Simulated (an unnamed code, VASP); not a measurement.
## CoSi2: VASP beside the unnamed code

One calculation is typed for both programs; each brings its own data sets. How far apart do they land? The cell is taken from a series of runs on this material, whose earlier steps may have relaxed, scaled, displaced or heated it; both programs get it as it stands.

Calculated with the unnamed code; plane waves, with VASP 6.6.1 beside it; PBEsol.

### 1. The starting structure

It takes space group Immm (No. 71, orthorhombic). Conventional cell: a = 3.719 Å, b = 3.760 Å, c = 5.344 Å, α = 90.00°, β = 90.00°, γ = 90.00°. Nearest to Si lie 4 Co at 2.29 to 2.30 Å. Nearest to Co lie 8 Si at 2.29 to 2.30 Å. Farther neighbours are not listed.

### 2. The unnamed code: zone-centre phonons, PBEsol

The unnamed code runs on its PAW soft_1 files.

Second derivatives magnify differences that forces hide, and they need a tight electronic threshold.

input.yaml

```yaml
crystal:
  lattice:
    - [-0.0144938771, 2.6442061498, 2.6717842266]
    - [2.6442061498, -0.0144938771, 2.6717842266]
    - [2.6297122727, 2.6297122727, 0.0]
  atoms:
    - { symbol: Si, position: [0.2517040361, 0.2517040361, 0.2482959639] }
    - { symbol: Si, position: [0.7482959639, 0.7482959639, 0.7517040361] }
    - { symbol: Co, position: [0.0, 0.0, 0.0] }
kpoints:
  mp_grid: { grid: [16, 16, 16] }
hamiltonian:
  xc: pbesol
  pseudopotentials: { kind: paw, paw: { folder: soft_1 }, xc_functional: pbe }
scf:
  occupations: { method: methfessel_paxton, width: 0.2 }
output:
  eigenvalues: true
phonons:
  method: dfpt
```

On the command line:

```sh
> dft run input.yaml --threads 4 --pin off --max-ram 10240MiB --backend cpu --events-out ev --progress --plain --runs-dir out
```

Numbers of over 12 decimals in the logs are rounded to 6 here.

The log of the run:

```text
zone centre: on kpoints.mp_grid the ground state, and the responses unless they are solved on pairs of k-points, stand on 1098 of the mesh's 4096 k-points, reduced under 2 symmetry operations, with k and −k counted as one. Each operation leaves every solved displacement unchanged or reverses it
Engine: dft, x86_64-unknown-linux-gnu
Pseudopotentials: kind: paw
Pseudopotential: Si, paw, valence charge 4, recommended cutoff 420 eV (normal), soft_1/Si.paw
Pseudopotential: Co, paw, valence charge 17, recommended cutoff 420 eV (normal), soft_1/Co.paw
Functional definition: PBEsol
  exchange = pbesol_x
  correlation = pbesol_c
Crystal: 3 atoms, lattice volume = 37.360 Å³
Basis set: ecut = 420 eV, 725 PW (Γ), exchange–correlation on 54×54×54 points (8 copies of the dense FFT grid, shifted against one another)
Bands: 17, of which v1, the nominal top of the filled ones, is band 13 counted from 1 (12 counted from 0)
Symmetry: 8 space group operations
k-points: 1098 of 4096 (irreducible under 2 space group operations, time reversal used)
Non-local potential: Si, projectors of the file, l = 0: 2, l = 1: 2, l = 2: 1
Non-local potential: Co, projectors of the file, l = 0: 3, l = 1: 2, l = 2: 3, l = 3: 1
PAW form: soft (Blöchl's): semilocal exchange-correlation on the pseudo side does not see the compensation charge
PAW frozen core: Si, regenerated for the run's functional, and the local potential with it (the file was generated under x = pbe(κ = 0.804, μ = 0.219515), c = pbe(β = 0.066725))
PAW frozen core: Co, regenerated for the run's functional, and the local potential with it (the file was generated under x = pbe(κ = 0.804, μ = 0.219515), c = pbe(β = 0.066725))
PAW one-centre angular grid: Si, 110 points (default); XC on 64 Gauss nodes
PAW one-centre angular grid: Co, 590 points (default); XC on 64 Gauss nodes
Initial density: superposition of atomic densities (chi_scale 0.1, normalization cell, long waves kept (reshape's long-wave potential 0.00 eV rms))
Initial wavefunctions: pseudopotential atomic-orbital guess
Functional: x = pbesol(κ = 0.804, μ = 0.123457), c = pbesol(β = 0.046)
SCF iter   1: F=—  HF=-6338.944517 eV  |F-HF|=—  |Δ(HF+E_count)|=         —  Δρ=1.38e-1  dr2=7.91e0  ethr=3.10e-3  ⟨swp⟩=5.1  Hψ=95081  notcnv=0
preconditioner: auto → Kerker (q_TF=auto, 2.552 Å⁻¹)  [metal: Δε(μ)=0.010 eV  Ē_g=8.924 eV  σ=0.200 eV  W_gap=0.04  n_scr=14 (ndim 8)  ℏωp=25.0 eV  f_vac=0.000  D(μ)=0.93/eV (n_scr^D=8)]
SCF iter   2: F=—  HF=-6338.212595 eV  |F-HF|=—  |Δ(HF+E_count)|=   7.32e-1  S|Δr|=    0.00e0  Δρ=5.93e-2  dr2=2.04e0  ethr=3.10e-3  ⟨swp⟩=2.7  Hψ=39072  notcnv=0  defer=193
SCF iter   3: F=—  HF=-6337.748873 eV  |F-HF|=—  |Δ(HF+E_count)|=   4.64e-1  S|Δr|=    0.00e0  Δρ=2.11e-2  dr2=2.30e-1  ethr=3.10e-3  ⟨swp⟩=2.1  Hψ=32371  notcnv=0  defer=193
SCF iter   4: F=—  HF=-6337.720961 eV  |F-HF|=—  |Δ(HF+E_count)|=   2.79e-2  S|Δr|=    0.00e0  Δρ=9.68e-3  dr2=2.53e-2  ethr=9.20e-4  ⟨swp⟩=1.2  Hψ=27596  notcnv=0  defer=181
SCF iter   5: F=—  HF=-6337.720193 eV  |F-HF|=—  |Δ(HF+E_count)|=   7.68e-4  S|Δr|=    0.00e0  Δρ=3.37e-3  dr2=5.46e-3  ethr=1.01e-4  ⟨swp⟩=1.1  Hψ=19126  notcnv=0  defer=174
SCF iter   6: F=—  HF=-6337.719445 eV  |F-HF|=—  |Δ(HF+E_count)|=   7.48e-4  S|Δr|=    0.00e0  Δρ=8.56e-4  dr2=4.56e-4  ethr=2.18e-5  ⟨swp⟩=1.0  Hψ=18651  notcnv=0  defer=174
SCF iter   7: F=—  HF=-6337.719432 eV  |F-HF|=—  |Δ(HF+E_count)|=   1.29e-5  S|Δr|=    0.00e0  Δρ=1.41e-4  dr2=1.24e-5  ethr=1.83e-6  ⟨swp⟩=2.2  Hψ=27830  notcnv=0  defer=174
SCF iter   8: F=—  HF=-6337.719431 eV  |F-HF|=—  |Δ(HF+E_count)|=   8.80e-7  S|Δr|=    0.00e0  Δρ=1.52e-5  dr2=1.45e-7  ethr=4.95e-8  ⟨swp⟩=2.1  Hψ=23422  notcnv=0  defer=174
SCF iter   9: F=—  HF=-6337.719430 eV  |F-HF|=—  |Δ(HF+E_count)|=   7.33e-7  S|Δr|=    0.00e0  Δρ=3.04e-6  dr2=2.82e-9  ethr=5.78e-10  ⟨swp⟩=2.0  Hψ=27249  notcnv=0  defer=174
SCF iter  10: F=—  HF=-6337.719430 eV  |F-HF|=—  |Δ(HF+E_count)|=  2.06e-10  S|Δr|=    0.00e0  Δρ=3.36e-7  dr2=1.85e-11  ethr=1.13e-11  ⟨swp⟩=2.4  Hψ=27007  notcnv=0  defer=174
SCF iter  11: F=-6337.719430 eV  HF=-6337.719430 eV  |F-HF|=2.73e-12  |Δ(HF+E_count)|=  3.64e-12  S|Δr|=    0.00e0  Δρ=8.97e-8  dr2=1.53e-12  ethr=1.00e-12  ⟨swp⟩=6.4  Hψ=82147  notcnv=0
SCF 1 converged in 11 iterations: F = -6337.719430 eV  dr2 = 1.53e-12
  greatest PAW one-centre occupation: 1.000 electrons in one spin orbital (limit 2), on the Co atom at site 2 (counted from 0), in its partial waves of l = 1
DFPT response loops at Γ: preconditioner auto → Kerker (q_TF=auto, 2.552 Å⁻¹) (partly filled bands, converged f_vac=0.000); β = 1.00, the filter's whole step (`scf.mixing.beta` (0.50) is not read by the response loops under this deck's `scf.mixing.preconditioner`; to damp them name `kerker` or `kerker_dos`, under which they read `scf.mixing.beta`, and type it under 1.00, their step now; both keys bind the ground state too); Broyden in place of MSR1
SCF converged after 11 iterations
Stability not checked: this state was not tested for a lower state beside it, because cold or Methfessel-Paxton smearing, or corrected tetrahedra, fill the levels in a way that the test cannot read (fill_not_monotonic; see scf.lower_state_search)
Free energy (F): -6337.719430 eV
Harris-Foulkes:  -6337.719430 eV  (|F-HF|=2.73e-12)
Internal energy: -6337.720136 eV  (E = F + TS)
E sigma→0 (E₀):  -6337.719607 eV
Entropy (-TS):   0.000706 eV (0.235 meV/atom)
Fermi energy:    13.204373 eV
--- Per-component energies (eV) ---
  E_band       = -276.107644
  E_kinetic    = 386.137092
  E_local      = -3879.153614  (includes V_loc(G=0)·N_el)
  E_nonlocal   = 481.234337
  E_hartree    = 1759.458454
  E_xc         = -208.925170
  E_vxc        = -221.330148  (∫ρ·V_xc dr)
  E_paw        = -2536.653422  (= ΣΔE_a)
  E_vpaw       = -561.912284  (= ΣTr[D̂ρ^β])
  E_aug_tail   = 0.000027  (compensation charges beyond the density's cutoff)
  E_ewald      = -2340.069380
  E_core_change = 0.251541  (= ΣΔE_core)
  E_smearing   = 0.000706  (= −TS)
  E_closure    = -0.000000  (closes the sum)
  Σ components = -6337.719430   (vs F -6337.719430, Δ=0.00e0)
--- Band table (eV; the first three rows and the last of 1098) ---
  k-point 0: bands = [... 9 lower, 11.2506, 14.2667, 16.5685, 16.5794, 16.6842, 16.7802, 16.8023, 16.8672]
  k-point 1: bands = [... 9 lower, 11.2304, 14.3263, 15.5932, 16.0571, 16.1789, 17.2279, 17.3507, 17.9587]
  k-point 2: bands = [... 9 lower, 11.1787, 14.0456, 15.0216, 15.5125, 15.6240, 17.7202, 17.7278, 18.4629]
  k-point 1097: bands = [... 9 lower, 11.1556, 11.1772, 11.1799, 11.8420, 14.9849, 16.1636, 21.8141, 23.0847]
--- Phonons (Γ-DFPT): 4 representative perturbations + reference, on 1098 of 4096 k-points (Σ response iterations 14) ---
  k mesh reduced under 2 symmetry operations, with k and −k counted as one. Each operation leaves every solved displacement unchanged or reverses it
  ASR residual: 2.018e-4 → 0.000e0 eV/Å²; symmetrization residual: 5.979e-7 eV/Å²
  ASR residual per site (eV/Å²): 1.78e-5 1.78e-5 2.02e-4
  Γ frequencies (cm⁻¹): 0.00 0.00 0.00 336.34 342.65 345.27 346.03 348.24 350.05
  non-analytic LO–TO correction: not included (Born effective charges unavailable; polar crystals: no LO–TO splitting at Γ)
```

It took 3.7 min on 4 threads of Intel Xeon at 2.50GHz (Skylake/Cascade Lake), shared host; peak memory 2.2 GiB.

(Part 1 of 2 ends here.)

[Lines on the potential files, build, host, timing and source positions are cut from VASP's logs without a mark.]

[Logs are printed without paths, hosts, clocks, repeated set-up lines and the standing remarks that a program may print on its own settings, such as how far it seeks lower states.]

[Hosts, paths, dates, database ids (printed as entryN), source tags and the programs' standing remarks are cut or masked in the printed files.]

[VASP runs that did not converge can be left out without a line of their own.]
